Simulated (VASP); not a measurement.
# Si (P-6m2) in VASP: notebook, part 2 of 2

VASP 6.6.1. Earlier steps stand in the parts before.

**3. Single point, r2SCAN (the distance across one plane changed)**

POSCAR reads:

```
Si
1.0
   -3.8319083606      0.0000000000      0.0000000000
   -1.9159541803     -3.3185299852      0.0000000000
    0.0000000000      0.0000000000     17.1836398318
Si
8
Direct
    0.3333333333      0.3333333333      0.4846112911
    0.3333333333      0.3333333333      0.1155497897
    0.6666666667      0.6666666667      0.6691420418
    0.6666666667      0.6666666667      0.3000805404
    0.3333333333      0.3333333333      0.6225732131
    0.3333333333      0.3333333333      0.2535117117
    0.6666666667      0.6666666667      0.0689809610
    0.6666666667      0.6666666667      0.4380424624
```

INCAR.step1 reads:

```
SYSTEM = Si
ALGO     = Normal         ! electronic algorithm
EDIFF    = 1E-4           ! SCF threshold, eV
ENCUT    = 520            ! plane-wave cutoff, eV
GGA      = PE             ! functional
ISMEAR   = 0              ! smearing method
LASPH    = .TRUE.         ! aspherical terms in the spheres
LCHARG   = .FALSE.        ! write CHGCAR
LREAL    = .FALSE.        ! projectors in reciprocal space
LWAVE    = .TRUE.         ! write WAVECAR
NBANDS   = 26             ! bands
NELM     = 80             ! most SCF steps
PREC     = Accurate       ! precision mode
SIGMA    = 0.05           ! smearing width, eV
```

INCAR.step2 reads:

```
SYSTEM = Si
ALGO     = Normal         ! electronic algorithm
EDIFF    = 1E-6           ! SCF threshold, eV
ENCUT    = 520            ! plane-wave cutoff, eV
ISIF     = 2              ! what is computed and relaxed
ISMEAR   = 0              ! smearing method
ISTART   = 1            
LASPH    = .TRUE.         ! aspherical terms in the spheres
LCHARG   = .FALSE.        ! write CHGCAR
LMIXTAU  = .TRUE.       
LREAL    = .FALSE.        ! projectors in reciprocal space
LWAVE    = .FALSE.        ! write WAVECAR
METAGGA  = R2SCAN         ! meta-GGA
NBANDS   = 26             ! bands
NELM     = 80             ! most SCF steps
PREC     = Accurate       ! precision mode
SIGMA    = 0.05           ! smearing width, eV
```

KPOINTS reads:

```
k-points
0
G
  8 8 2
  0 0 0
```

Potentials or basis: VASP PAW PBE potentials, release 64 (Si).

The run is started by

```console
cat potpaw_PBE.64/Si/POTCAR > POTCAR
cp INCAR.step1 INCAR
mpirun -np 1 vasp_std > vasp.out
cp INCAR.step2 INCAR
mpirun -np 1 vasp_std > vasp.out
```

OUTCAR:

```text
SYSTEM = Si
   EDIFF = 1E-6
   ENCUT = 520
   ISIF = 2
   ISMEAR = 0
   ISTART = 1
   LASPH = .TRUE.
   LREAL = .FALSE.
   METAGGA = R2SCAN
   NELM = 80
   PREC = Accurate

 ion  position               nearest neighbor table
   1  0.333  0.333  0.485-   8 2.35   8 2.35   8 2.35   5 2.37
   2  0.333  0.333  0.116-   7 2.35   7 2.35   7 2.35   6 2.37
   3  0.667  0.667  0.669-   5 2.35   5 2.35   5 2.35
   4  0.667  0.667  0.300-   6 2.35   6 2.35   6 2.35   8 2.37
   5  0.333  0.333  0.623-   3 2.35   3 2.35   3 2.35   1 2.37
   6  0.333  0.333  0.254-   4 2.35   4 2.35   4 2.35   2 2.37
   7  0.667  0.667  0.069-   2 2.35   2 2.35   2 2.35
   8  0.667  0.667  0.438-   1 2.35   1 2.35   1 2.35   4 2.37

  LATTYP: Found a hexagonal cell.
 ALAT       =     3.8319083606
 C/A-ratio  =     4.4843556304

  Lattice vectors:

 A1 = (   1.9159541803,   3.3185299852,   0.0000000000)
 A2 = (  -3.8319083606,   0.0000000000,   0.0000000000)
 A3 = (   0.0000000000,   0.0000000000,  17.1836398318)

Analysis of symmetry for initial positions (statically):
[... 188 lines left out ...]

 k-point     1 :       0.0000    0.0000    0.0000
  band No.  band energies     occupation
      1      -9.5298      2.00000
      2      -8.9203      2.00000
      3      -8.1054      2.00000
      4      -7.4848      2.00000
      5      -3.7367      2.00000
      6      -2.0579      2.00000
[... 569 lines left out ...]
     25       8.2178      0.00000
     26       8.6261      0.00000

------------------------ aborting loop because EDIFF is reached ----------------------------------------

  FORCE on cell =-STRESS in cart. coord.  units (eV):
  Direction    XX          YY          ZZ          XY          YZ          ZX
  --------------------------------------------------------------------------------------
  -------------------------------------------------------------------------------------
  Total       -0.6503645     -0.6503645     -0.5476646      0.0000000      0.0000000      0.0000000
  in kB       -4.7686052     -4.7686052     -4.0155890      0.0000000      0.0000000      0.0000000
  external PRESSURE =      -4.5175998 kB  Pullay stress =       0.0000000 kB

 VOLUME and BASIS-vectors are now :
 -----------------------------------------------------------------------------
  energy-cutoff  :      520.00
  volume of cell :      218.51
      direct lattice vectors                 reciprocal lattice vectors
    -3.831908361  0.000000000  0.000000000    -0.260966575  0.150669122  0.000000000
    -1.915954180 -3.318529985  0.000000000     0.000000000 -0.301338244  0.000000000
     0.000000000  0.000000000 17.183639832     0.000000000  0.000000000  0.058194888

 POSITION                                       TOTAL-FORCE (eV/Angst)
 -----------------------------------------------------------------------------------
     -1.91595     -1.10618      8.32739        -0.000000      0.000000     -0.268664
     -1.91595     -1.10618      1.98557         0.000000      0.000000     -0.872407
     -3.83191     -2.21235     11.49830        -0.000000     -0.000000     -0.683871
     -3.83191     -2.21235      5.15648        -0.000000     -0.000000     -0.028442
     -1.91595     -1.10618     10.69807        -0.000000      0.000000      0.872407
     -1.91595     -1.10618      4.35625        -0.000000      0.000000      0.268664
     -3.83191     -2.21235      1.18534         0.000000     -0.000000      0.683871
     -3.83191     -2.21235      7.52716        -0.000000     -0.000000      0.028442
 -----------------------------------------------------------------------------------
    total drift:                               -0.000000     -0.000000     -0.000054

  FREE ENERGIE OF THE ION-ELECTRON SYSTEM (eV)
  ---------------------------------------------------
  free  energy   TOTEN  =       -67.1138220170 eV

  energy  without entropy=      -67.1070064052  energy(sigma->0) =      -67.11041421
```

OSZICAR.step1:

```text
N       E                     dE             d eps       ncg     rms          rms(c)
DAV:   1     0.870653664137E+02    0.87065E+02   -0.11360E+04  1040   0.970E+02
DAV:   2    -0.340222717506E+02   -0.12109E+03   -0.11273E+03  1304   0.153E+02
DAV:   3    -0.413334080005E+02   -0.73111E+01   -0.71228E+01  1404   0.351E+01
DAV:   4    -0.415541605639E+02   -0.22075E+00   -0.21989E+00  1472   0.735E+00
DAV:   5    -0.415627300692E+02   -0.85695E-02   -0.85613E-02  1542   0.131E+00    0.927E+00
DAV:   6    -0.409185281788E+02    0.64420E+00   -0.57120E-01  1302   0.309E+00    0.547E+00
DAV:   7    -0.406736114749E+02    0.24492E+00   -0.57569E-01  1364   0.425E+00    0.136E+00
DAV:   8    -0.406623205749E+02    0.11291E-01   -0.20616E-01  1342   0.205E+00    0.369E-01
DAV:   9    -0.406636107611E+02   -0.12902E-02   -0.17822E-02  1464   0.624E-01    0.271E-01
DAV:  10    -0.406645346464E+02   -0.92389E-03   -0.40083E-03  1222   0.262E-01    0.137E-01
DAV:  11    -0.406652318031E+02   -0.69716E-03   -0.10982E-03  1176   0.131E-01    0.749E-02
DAV:  12    -0.406658384437E+02   -0.60664E-03   -0.80569E-04  1064   0.114E-01    0.228E-02
DAV:  13    -0.406659244894E+02   -0.86046E-04   -0.13364E-04  1100   0.491E-02
   1 F= -.40665924E+02 E0= -.40662293E+02  d E =-.726288E-02
```

Wall time 9 min (1 thread of Intel Xeon Platinum 8259CL at 2.50GHz (Skylake/Cascade Lake), shared host); peak memory 0.36 GiB.

What came out:

```yaml
Free_energy: -67.1138 eV
Pressure: -0.5 GPa
Largest_force: 0.872 eV/Å
Band_gap_on_the_k_mesh: zero (bands 16 and 17 overlap by 0.43 eV)
```

Forces on the atoms (eV/Å):
```
Si   0.000  0.000 -0.269
Si   0.000  0.000 -0.872
Si   0.000  0.000 -0.684
Si   0.000  0.000 -0.028
Si   0.000  0.000  0.872
Si   0.000  0.000  0.269
Si   0.000  0.000  0.684
Si   0.000  0.000  0.028
```

Caveat: the cell differs from its parent crystal (the distance across one plane changed); the PAW data sets were made with another functional, which shifts forces and pressure a little.

**4. Single point, r2SCAN (the distance across one plane changed)**

POSCAR reads:

```
Si
1.0
   -3.8319083606      0.0000000000      0.0000000000
   -1.9159541803     -3.3185299852      0.0000000000
    0.0000000000      0.0000000000     18.6836398318
Si
8
Direct
    0.3333333333      0.3333333333      0.4457046892
    0.3333333333      0.3333333333      0.1062729739
    0.6666666667      0.6666666667      0.6154205468
    0.6666666667      0.6666666667      0.2759888315
    0.3333333333      0.3333333333      0.5725904567
    0.3333333333      0.3333333333      0.2331587414
    0.6666666667      0.6666666667      0.0634428837
    0.6666666667      0.6666666667      0.4028745990
```

INCAR.step1 reads:

```
PREC = Accurate
ENCUT = 520
ISMEAR = 0
SIGMA = 0.05
LREAL = F
LASPH = T
NELM = 80
NBANDS = 26
GGA = PE
ALGO = Normal
EDIFF = 1E-4
LWAVE = T
LCHARG = F
```

INCAR.step2 reads:

```
PREC = Accurate
ENCUT = 520
EDIFF = 1E-6
ISMEAR = 0
SIGMA = 0.05
LREAL = F
LASPH = T
NELM = 80
ALGO = Normal
ISIF = 2
LWAVE = F
LCHARG = T
METAGGA = R2SCAN
LMIXTAU = T
LELF = T
LVHAR = T
NBANDS = 26
ISTART = 1
```

KPOINTS reads:

```
Automatic mesh
0
Gamma
  8 8 2
```

Potentials or basis: VASP PAW PBE potentials, release 64 (Si).

The run is started by

```console
cat potpaw_PBE.64/Si/POTCAR > POTCAR
cp INCAR.step1 INCAR
mpirun -np 1 vasp_std > vasp.out
cp INCAR.step2 INCAR
mpirun -np 1 vasp_std > vasp.out
```

OUTCAR:

```text
PREC = Accurate
   ENCUT = 520
   EDIFF = 1E-6
   ISMEAR = 0
   LREAL = F
   LASPH = T
   NELM = 80
   ISIF = 2
   METAGGA = R2SCAN
   ISTART = 1

 ion  position               nearest neighbor table
   1  0.333  0.333  0.446-   8 2.35   8 2.35   8 2.35   5 2.37
   2  0.333  0.333  0.106-   7 2.35   7 2.35   7 2.35   6 2.37
   3  0.667  0.667  0.615-   5 2.35   5 2.35   5 2.35
   4  0.667  0.667  0.276-   6 2.35   6 2.35   6 2.35   8 2.37
   5  0.333  0.333  0.573-   3 2.35   3 2.35   3 2.35   1 2.37
   6  0.333  0.333  0.233-   4 2.35   4 2.35   4 2.35   2 2.37
   7  0.667  0.667  0.063-   2 2.35   2 2.35   2 2.35
   8  0.667  0.667  0.403-   1 2.35   1 2.35   1 2.35   4 2.37

  LATTYP: Found a hexagonal cell.
 ALAT       =     3.8319083606
 C/A-ratio  =     4.8758054927

  Lattice vectors:

 A1 = (   1.9159541803,   3.3185299852,   0.0000000000)
 A2 = (  -3.8319083606,   0.0000000000,   0.0000000000)
 A3 = (   0.0000000000,   0.0000000000,  18.6836398318)

Analysis of symmetry for initial positions (statically):
[... 188 lines left out ...]

 k-point     1 :       0.0000    0.0000    0.0000
  band No.  band energies     occupation
      1     -10.1534      2.00000
      2      -9.5439      2.00000
      3      -8.7289      2.00000
      4      -8.1084      2.00000
      5      -4.3604      2.00000
      6      -2.6841      2.00000
[... 569 lines left out ...]
     25       7.5690      0.00000
     26       7.9883      0.00000

------------------------ aborting loop because EDIFF is reached ----------------------------------------

  FORCE on cell =-STRESS in cart. coord.  units (eV):
  Direction    XX          YY          ZZ          XY          YZ          ZX
  --------------------------------------------------------------------------------------
  -------------------------------------------------------------------------------------
  Total       -0.6843018     -0.6843018     -0.4353109      0.0000000      0.0000000      0.0000000
  in kB       -4.6146198     -4.6146198     -2.9355382      0.0000000      0.0000000      0.0000000
  external PRESSURE =      -4.0549260 kB  Pullay stress =       0.0000000 kB

 VOLUME and BASIS-vectors are now :
 -----------------------------------------------------------------------------
  energy-cutoff  :      520.00
  volume of cell :      237.59
      direct lattice vectors                 reciprocal lattice vectors
    -3.831908361  0.000000000  0.000000000    -0.260966575  0.150669122  0.000000000
    -1.915954180 -3.318529985  0.000000000     0.000000000 -0.301338244  0.000000000
     0.000000000  0.000000000 18.683639832     0.000000000  0.000000000  0.053522762

 POSITION                                       TOTAL-FORCE (eV/Angst)
 -----------------------------------------------------------------------------------
     -1.91595     -1.10618      8.32739        -0.000000     -0.000000     -0.274056
     -1.91595     -1.10618      1.98557         0.000000      0.000000     -0.876194
     -3.83191     -2.21235     11.49830        -0.000000      0.000000     -0.684238
     -3.83191     -2.21235      5.15648        -0.000000      0.000000     -0.035388
     -1.91595     -1.10618     10.69807         0.000000     -0.000000      0.876194
     -1.91595     -1.10618      4.35625        -0.000000     -0.000000      0.274056
     -3.83191     -2.21235      1.18534        -0.000000      0.000000      0.684238
     -3.83191     -2.21235      7.52716         0.000000      0.000000      0.035388
 -----------------------------------------------------------------------------------
    total drift:                               -0.000001     -0.000000     -0.000010

  FREE ENERGIE OF THE ION-ELECTRON SYSTEM (eV)
  ---------------------------------------------------
  free  energy   TOTEN  =       -67.1108469866 eV

  energy  without entropy=      -67.1033175141  energy(sigma->0) =      -67.10708225
```

OUTCAR.step1:

```text
PREC = Accurate
   ENCUT = 520
   ISMEAR = 0
   LREAL = F
[... 820 lines left out ...]
     -1.91595     -1.10618     10.69807        -0.000000     -0.000000      0.785816
     -1.91595     -1.10618      4.35625         0.000000      0.000000      0.253895
     -3.83191     -2.21235      1.18534         0.000000      0.000000      0.513535
     -3.83191     -2.21235      7.52716        -0.000000      0.000000      0.024261
 -----------------------------------------------------------------------------------
    total drift:                               -0.000000     -0.000000     -0.000005

  FREE ENERGIE OF THE ION-ELECTRON SYSTEM (eV)
  ---------------------------------------------------
  free  energy   TOTEN  =       -40.6630533590 eV

  energy  without entropy=      -40.6547669401  energy(sigma->0) =      -40.65891015
```

Run time: 8 min. Hardware: 1 thread of Intel Xeon Platinum 8259CL at 2.50GHz (Skylake/Cascade Lake), shared host; peak memory 0.39 GiB.

Results:

- Free energy: -67.1108 eV
- Largest force: 0.876 eV/Å
- Band gap on the k mesh: zero (bands 16 and 17 overlap by 0.40 eV)

Forces on the atoms (eV/Å):
```
Si   0.000  0.000 -0.274
Si   0.000  0.000 -0.876
Si   0.000  0.000 -0.684
Si   0.000  0.000 -0.035
Si   0.000  0.000  0.876
Si   0.000  0.000  0.274
Si   0.000  0.000  0.684
Si   0.000  0.000  0.035
```

Levels at points of the mesh, in eV from the Fermi level:
```
           k point  band 12  band 13  band 14  band 15  band 16  band 17  band 18  band 19  band 20  band 21
(0.00, 0.00, 0.00)    -0.25    -0.16    -0.16     0.17     0.17     0.72     1.82     2.41     2.68     2.68
(0.50, 0.00, 0.00)    -2.42    -2.33    -1.72    -1.37    -0.23    -0.21     1.06     1.58     2.12     2.56
(0.00, 0.00, 0.50)    -0.26    -0.16    -0.16     0.17     0.17     0.75     1.83     2.41     2.68     2.68
(0.50, 0.00, 0.50)    -2.42    -2.33    -1.72    -1.37    -0.22    -0.21     1.06     1.58     2.12     2.56
```

Caveat: the cell differs from its parent crystal (the distance across one plane changed); the PAW data sets were made with another functional, which shifts forces and pressure a little.

**5. Summary**

| cell | gap on the mesh (eV) | pressure (GPa) | largest force (eV/Å) |
| --- | --- | --- | --- |
| a = 3.832, b = 3.832, c = 15.684 Å, angles 90.0, 90.0, 60.0°, 8 atoms | none | -0.6 | 0.83 |
| a = 3.832, b = 3.832, c = 17.184 Å, angles 90.0, 90.0, 60.0°, 8 atoms | none | -0.5 | 0.87 |
| a = 3.832, b = 3.832, c = 18.684 Å, angles 90.0, 90.0, 60.0°, 8 atoms | none | - | 0.88 |

Alike in all rows: task single point; level r2SCAN; potentials or basis VASP PAW PBE potentials, release 64 (Si); no spin polarisation; k mesh 8 × 8 × 2; cutoff (eV) 520; smearing gaussian 0.05 eV.

Caveats: the PAW data sets were made with another functional, which shifts forces and pressure a little; semilocal functionals underestimate gaps, so a narrow gap can read as zero (at least some runs).

Total energies depend on the potentials used, so only differences within one code and one set of settings carry meaning.
